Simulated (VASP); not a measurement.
# Lattice of Cu3Pt, functional by functional, part 2 of 2

Which functional gives which lattice for Cu3Pt? The starting structure is a measured crystal structure from the Crystallography Open Database. The first relaxation on each setting starts from this cell expanded by 3 % in volume.

VASP 6.6.1.

Results so far: PBEsol 12.33 Å³ an atom; LDA 11.97 Å³ an atom; PBE 12.94 Å³ an atom.

## 5. Relaxation with PBEsol + D3(BJ)

Level of this step: PBEsol with D3(BJ); plane waves and PAW (Pt, Cu) (VASP).

D3 with Becke-Johnson damping keeps a finite attraction at short range. This run starts from the cell of an earlier relaxation, which isn't shown; the restart sets up the plane waves anew.

The input, INCAR:

```
SYSTEM = Cu3Pt
PREC = Accurate
ENCUT = 450
EDIFF = 1E-06
NELM = 100
ISMEAR = 1
SIGMA = 0.15
LREAL = .FALSE.
ALGO = Normal
GGA = PS
IVDW = 12
NBANDS = 27
LASPH = .TRUE.
LORBIT = 11
LWAVE = .FALSE.
LCHARG = .FALSE.
KPAR = 8
IBRION = 2
NSW = 50
ISIF = 3
EDIFFG = -0.006
```

The input, POSCAR:

```
Cu3Pt
1.0
    3.6217157341      0.0000000000      0.0000000000
    0.0000000000      3.6217157341      0.0000000000
    0.0000000000      0.0000000000      3.6217157341
Pt Cu
1 3
Direct
    0.0000000000      0.0000000000      0.0000000000
    0.5000000000      0.5000000000      0.0000000000
    0.5000000000      0.0000000000      0.5000000000
    0.0000000000      0.5000000000      0.5000000000
```

The input, KPOINTS:

```
Automatic mesh
0
Gamma
10 10 10
0 0 0
```

The projector-augmented-wave data sets are Pt and Cu (PBE family, release 64).

Command:

```sh
> mpirun -np 8 vasp_std
```

What it wrote:

```text
[banner, memory and clock lines left out]
running    8 mpi-ranks, on    1 nodes
[...]
[... a notice as in an earlier step ...]

 [... a notice as in an earlier step ...]

 LDA part: xc-table for (Slater+PW92), standard interpolation
 POSCAR, INCAR and KPOINTS ok, starting setup
[...]
entering main loop
       N       E                     dE             d eps       ncg     rms          rms(c)
DAV:   1     0.323557299027E+03    0.32356E+03   -0.17901E+04  3264   0.232E+03
DAV:   2     0.568334370819E+01   -0.31787E+03   -0.30640E+03  3048   0.405E+02
DAV:   3    -0.232462859020E+02   -0.28930E+02   -0.27535E+02  3440   0.160E+02
DAV:   4    -0.241114569325E+02   -0.86517E+00   -0.86037E+00  4167   0.318E+01
[...]
DAV:  13    -0.203745590313E+02    0.23355E-05   -0.27132E-05  3629   0.103E-01    0.951E-03
DAV:  14    -0.203745571010E+02    0.19303E-05   -0.49609E-06  3252   0.243E-02    0.465E-03
DAV:  15    -0.203745573382E+02   -0.23716E-06   -0.14430E-06  2070   0.155E-02
[...]
DAV:   6    -0.203673804997E+02    0.82193E-05   -0.45629E-05  4600   0.966E-02    0.404E-03
DAV:   7    -0.203673805068E+02   -0.71250E-08   -0.29271E-06  2636   0.150E-02
   2 F= -.22826484E+02 E0= -.22826650E+02  d E =-.298822E-06
 trial-energy change:   -0.000000  1 .order    0.000037   -0.000232    0.000305
 step:   0.5346(harm=  0.4315)  dis= 0.00000  next Energy=   -22.826551 (dE=-0.676E-04)
[...]
N       E                     dE             d eps       ncg     rms          rms(c)
DAV:   1    -0.203722025025E+02   -0.48220E-02   -0.21604E-02  3320   0.294E+00    0.312E-01
DAV:   2    -0.203713426529E+02    0.85985E-03   -0.10641E-02  3224   0.279E+00    0.146E-01
DAV:   3    -0.203708843358E+02    0.45832E-03   -0.33118E-03  3671   0.171E+00    0.813E-02
DAV:   4    -0.203708138396E+02    0.70496E-04   -0.17893E-04  4572   0.326E-01    0.389E-02
DAV:   5    -0.203707949762E+02    0.18863E-04   -0.51968E-05  5032   0.145E-01    0.985E-03
DAV:   6    -0.203707935152E+02    0.14610E-05   -0.84330E-06  3617   0.424E-02    0.180E-03
DAV:   7    -0.203707937549E+02   -0.23965E-06   -0.10697E-06  1809   0.105E-02
   3 F= -.22826550E+02 E0= -.22826721E+02  d E =-.663756E-04
[...]
reached required accuracy - stopping structural energy minimisation
```

Run time: 15 s. Hardware: 8 MPI ranks of Intel Xeon Platinum 8488C (Sapphire Rapids), shared host; peak memory 1.8 GiB; 2 min of CPU time.

From OUTCAR (step 5):

```text
 Edisp (eV)   -2.45910

 Edisp (eV)   -2.45576

  Total      -0.00088    -0.00088    -0.00088    -0.00000     0.00000    -0.00000
  in kB      -0.02989    -0.02989    -0.02989    -0.00000     0.00000    -0.00000
  external pressure =       -0.03 kB  Pullay stress =        0.00 kB

 POSITION                                       TOTAL-FORCE (eV/Angst)
 -----------------------------------------------------------------------------------
      0.00000      0.00000      0.00000        -0.000000      0.000000      0.000000
      1.80992      1.80992     -0.00000        -0.000000      0.000000      0.000000
      1.80992      0.00000      1.80992        -0.000000      0.000000      0.000000
      0.00000      1.80992      1.80992         0.000000      0.000000      0.000000
 -----------------------------------------------------------------------------------
    total drift:                                0.000000      0.000000      0.000000

  FREE ENERGIE OF THE ION-ELECTRON SYSTEM (eV)
  ---------------------------------------------------
  free  energy   TOTEN  =       -22.8265502219 eV

  energy  without entropy=      -22.8270617667  energy(sigma->0) =      -22.82672074

[... 2 parts as in an earlier step ...]

[... 2 further parts left out ...]
[key lines of the parts left out:]
E-fermi :   9.0295
```

With PBEsol + D3(BJ) the relaxed cell holds 11.858 Å³ an atom, -7.11 % against the measured cell, with a = 3.620 Å. That is -3.82 % from PBEsol.

## 6. Relaxation with r2SCAN

r2SCAN adds the kinetic-energy density, costs more than a GGA and is run with LASPH. This run starts from the cell of an earlier relaxation, which isn't shown; the restart sets up the plane waves anew.

INCAR, as its differences from that of step 5:

```diff
@@ -9,6 +9,5 @@
 ALGO = Normal
-GGA = PS
-IVDW = 12
+METAGGA = R2SCAN
+LASPH = .TRUE.
 NBANDS = 27
-LASPH = .TRUE.
 LORBIT = 11
```

The input, POSCAR:

```
Cu3Pt
1.0
    3.6873993650      0.0000000000      0.0000000000
    0.0000000000      3.6873993650      0.0000000000
    0.0000000000      0.0000000000      3.6873993650
Pt Cu
1 3
Direct
    0.0000000000      0.0000000000      0.0000000000
    0.5000000000      0.5000000000      0.0000000000
    0.5000000000      0.0000000000      0.5000000000
    0.0000000000      0.5000000000      0.5000000000
```

KPOINTS is that of step 5.

Command:

```sh
> mpirun -np 8 vasp_std
```

What it wrote:

```text
[banner, memory and clock lines left out]
running    8 mpi-ranks, on    1 nodes
[...]
[... a notice as in an earlier step ...]

 [... a notice as in an earlier step ...]

 LDA part: xc-table for (None), standard interpolation
 POSCAR, INCAR and KPOINTS ok, starting setup
[...]
entering main loop
       N       E                     dE             d eps       ncg     rms          rms(c)
DAV:   1     0.263441944144E+03    0.26344E+03   -0.18303E+04  3192   0.236E+03
DAV:   2    -0.626893726172E+02   -0.32613E+03   -0.31481E+03  3045   0.416E+02
DAV:   3    -0.943505675166E+02   -0.31661E+02   -0.30132E+02  3428   0.167E+02
DAV:   4    -0.953408282991E+02   -0.99026E+00   -0.98436E+00  4141   0.340E+01
[...]
DAV:  13    -0.846314970605E+02    0.23715E-04   -0.18443E-04  4180   0.188E-01    0.133E-02
DAV:  14    -0.846315037626E+02   -0.67021E-05   -0.26422E-05  3773   0.550E-02    0.734E-03
DAV:  15    -0.846315036244E+02    0.13817E-06   -0.30326E-06  2595   0.356E-02
[...]
2 F= -.84631203E+02 E0= -.84631366E+02  d E =0.300209E-03
 trial-energy change:    0.000300  1 .order    0.000194   -0.000584    0.000972
 step:   0.2908(harm=  0.3753)  dis= 0.00000  next Energy=   -84.631586 (dE=-0.823E-04)
[...]
N       E                     dE             d eps       ncg     rms          rms(c)
DAV:   1    -0.846398491826E+02   -0.86454E-02   -0.12898E-01  3316   0.725E+00    0.744E-01
DAV:   2    -0.846345047665E+02    0.53444E-02   -0.59772E-02  3235   0.669E+00    0.327E-01
DAV:   3    -0.846319938149E+02    0.25110E-02   -0.16393E-02  3574   0.400E+00    0.190E-01
DAV:   4    -0.846316891413E+02    0.30467E-03   -0.85781E-04  4492   0.791E-01    0.908E-02
DAV:   5    -0.846315672211E+02    0.12192E-03   -0.40708E-04  4825   0.340E-01    0.381E-02
DAV:   6    -0.846315446103E+02    0.22611E-04   -0.10270E-04  4456   0.131E-01    0.710E-03
DAV:   7    -0.846315461671E+02   -0.15568E-05   -0.73389E-06  3260   0.246E-02    0.289E-03
DAV:   8    -0.846315484012E+02   -0.22340E-05   -0.44468E-07  1608   0.151E-02    0.110E-03
DAV:   9    -0.846315485513E+02   -0.15019E-06   -0.20254E-07  1599   0.914E-03
   3 F= -.84631549E+02 E0= -.84631722E+02  d E =-.449269E-04
[...]
reached required accuracy - stopping structural energy minimisation
```

Wall time 53 s (8 MPI ranks); peak memory 1.7 GiB.

From OUTCAR (step 6):

```text
  Total       -0.0169583     -0.0169583     -0.0169583      0.0000000      0.0000000      0.0000000
  in kB       -0.5426410     -0.5426410     -0.5426410      0.0000000      0.0000000      0.0000000
  external PRESSURE =      -0.5426410 kB  Pullay stress =       0.0000000 kB

 POSITION                                       TOTAL-FORCE (eV/Angst)
 -----------------------------------------------------------------------------------
      0.00000      0.00000      0.00000        -0.000000     -0.000000      0.000000
      1.84288      1.84288      0.00000        -0.000000     -0.000000      0.000000
      1.84288      0.00000      1.84288        -0.000000      0.000000      0.000000
      0.00000      1.84288      1.84288         0.000000      0.000000      0.000000
 -----------------------------------------------------------------------------------
    total drift:                                0.000000      0.000000      0.000000

  FREE ENERGIE OF THE ION-ELECTRON SYSTEM (eV)
  ---------------------------------------------------
  free  energy   TOTEN  =       -84.6315485513 eV

  energy  without entropy=      -84.6320697354  energy(sigma->0) =      -84.63172228

[... 2 parts as in an earlier step ...]

[... 2 further parts left out ...]
[key lines of the parts left out:]
E-fermi :   8.2137
```

With r2SCAN the relaxed cell holds 12.518 Å³ an atom, -1.95 % against the measured cell, with a = 3.686 Å. That is +1.53 % from PBEsol.

## 7. Relaxation with r2SCAN + rVV10

rVV10 adds a nonlocal correlation energy for dispersion. This run starts from the cell of an earlier relaxation, which isn't shown; the restart sets up the plane waves anew.

INCAR, as its differences from that of step 6:

```diff
@@ -10,2 +10,6 @@
 METAGGA = R2SCAN
+LUSE_VDW = .TRUE.
+IVDW_NL = 2
+BPARAM = 11.95
+CPARAM = 0.0093
 LASPH = .TRUE.
```

The input, POSCAR:

```
Cu3Pt
1.0
    3.6747125708      0.0000000000      0.0000000000
    0.0000000000      3.6747125708      0.0000000000
    0.0000000000      0.0000000000      3.6747125708
Pt Cu
1 3
Direct
    0.0000000000      0.0000000000      0.0000000000
    0.5000000000      0.5000000000      0.0000000000
    0.5000000000      0.0000000000      0.5000000000
    0.0000000000      0.5000000000      0.5000000000
```

KPOINTS is that of step 6.

Command:

```sh
> mpirun -np 8 vasp_std
```

What it wrote:

```text
[banner, memory and clock lines left out]
running    8 mpi-ranks, on    1 nodes
[...]
[... a notice as in an earlier step ...]

|                                                                             |
|               ----> ADVICE to this user running VASP <----                  |
|                                                                             |
|     You have switched on vdW-DFT.                                           |
|     This routine was written and supplied by Jiri Klimes. We recommend      |
|     that you carefully read and cite the following publications:            |
|       J. Klimes, D.R. Bowler, A. Michelides                                 |
|          J. Phys.: Cond Matt. 22 022201 (2010)                              |
|       J. Klimes, D.R. Bowler, A. Michelides                                 |
|          Phys. Rev. B. 83, 195131 (2011)                                    |
|     and references therein.                                                 |
[...]
Total rVV10 correction in eV:      1.0306403    48.1066471
Total rVV10 correction in eV:      1.0306403    48.1066471
Total rVV10 correction in eV:      1.0306403    48.1066471
DAV:   7    -0.835954866838E+02   -0.89041E-06   -0.33697E-06  2832   0.168E-02
Total rVV10 correction in eV:      1.0306319    48.1066471
Total rVV10 correction in eV:      1.0306319    48.1066471
Total rVV10 correction in eV:      1.0306319    48.1066471
Total rVV10 correction in eV:      1.0306319    48.1066471
Total rVV10 correction in eV:      1.0306319    48.1066471
Total rVV10 correction in eV:      1.0306319    48.1066471
Total rVV10 correction in eV:      1.0306319    48.1066471
Total rVV10 correction in eV:      1.0306319    48.1066471
Total rVV10 correction in eV:      1.0306387    48.1066471
Total rVV10 correction in eV:      1.0306387    48.1066471
Total rVV10 correction in eV:      1.0306387    48.1066471
Total rVV10 correction in eV:      1.0306387    48.1066471
Total rVV10 correction in eV:      1.0306387    48.1066471
Total rVV10 correction in eV:      1.0306387    48.1066471
Total rVV10 correction in eV:      1.0306387    48.1066471
Total rVV10 correction in eV:      1.0306387    48.1066471
   3 F= -.83595487E+02 E0= -.83595639E+02  d E =-.610788E-06
[...]
reached required accuracy - stopping structural energy minimisation
```

The job ended after 93 s (8 MPI ranks; peak memory 2.5 GiB; 12 min of CPU time).

Parts of OUTCAR (step 7):

```text
  Total        0.0038365      0.0038365      0.0038365      0.0000000      0.0000000      0.0000000
  in kB        0.1239462      0.1239462      0.1239462      0.0000000      0.0000000      0.0000000
  external PRESSURE =       0.1239462 kB  Pullay stress =       0.0000000 kB

 POSITION                                       TOTAL-FORCE (eV/Angst)
 -----------------------------------------------------------------------------------
      0.00000      0.00000      0.00000        -0.000000     -0.000000      0.000000
      1.83700      1.83700      0.00000        -0.000000     -0.000000      0.000000
      1.83700      0.00000      1.83700        -0.000000      0.000000      0.000000
      0.00000      1.83700      1.83700         0.000000      0.000000      0.000000
 -----------------------------------------------------------------------------------
    total drift:                                0.000000      0.000000      0.000000

  FREE ENERGIE OF THE ION-ELECTRON SYSTEM (eV)
  ---------------------------------------------------
  free  energy   TOTEN  =       -83.5954866838 eV

  energy  without entropy=      -83.5959447808  energy(sigma->0) =      -83.59563938

[... 2 parts as in an earlier step ...]

[... 2 further parts left out ...]
[key lines of the parts left out:]
E-fermi :   8.3337
```

With r2SCAN + rVV10 the relaxed cell holds 12.398 Å³ an atom, -2.88 % against the measured cell, with a = 3.674 Å. That is +0.56 % from PBEsol.

## 8. Comparison

```
          level  volume (Å³/atom)  against the measured cell (%)   a (Å)  pressure left (GPa)  core minutes
         PBEsol            12.329                          -3.43  3.6671                -0.06          5.25
            LDA            11.967                          -6.26  3.6309                -0.07          3.81
            PBE            12.937                           1.34  3.7265                  0.0          3.89
PBEsol + D3(BJ)            11.858                          -7.11  3.6198                  0.0          5.23
         r2SCAN            12.518                          -1.95  3.6858                -0.05          15.6
 r2SCAN + rVV10            12.398                          -2.88   3.674                 0.01          31.7
```

Core minutes are wall time times ranks, summed over the relaxations behind a row (those for a bulk modulus apart), on shared hosts.

## 9. What came out

```yaml
volume_pbesol: 12.33 Å³/atom
volume_lda: 11.97 Å³/atom
volume_pbe: 12.94 Å³/atom
volume_pbesol_d3_bj: 11.86 Å³/atom
volume_r2scan: 12.52 Å³/atom
volume_r2scan_rvv10: 12.40 Å³/atom
```

In words: Across 6 levels the volume of Cu3Pt spans 9.1 %, from 11.86 Å³ an atom (PBEsol + D3(BJ)) to 12.94 Å³ (PBE). Against the measured volume of the starting structure, PBE comes nearest (+1.3 %) and PBEsol + D3(BJ) lies farthest (-7.1 %). The measured cell holds zero-point expansion and, unless it was taken cold, thermal expansion, which the runs lack, so small differences decide nothing. Adding D3(BJ) to PBEsol changes the volume by -3.8 %. Adding rVV10 to r2SCAN changes the volume by -1.0 %. Spin-orbit coupling is left out of all runs, which can matter with elements this heavy. All runs keep the symmetry of the start, so they can't find a distortion of lower symmetry. Further runs on this material are not shown.

[Lines on the potential files, build, host, timing and source positions are cut from VASP's logs without a mark.]

[Logs are printed without paths, hosts, clocks, repeated set-up lines and the standing remarks that a program may print on its own settings, such as how far it seeks lower states.]

[Hosts, paths, dates, database ids (printed as entryN), source tags and the programs' standing remarks are cut or masked in the printed files.]
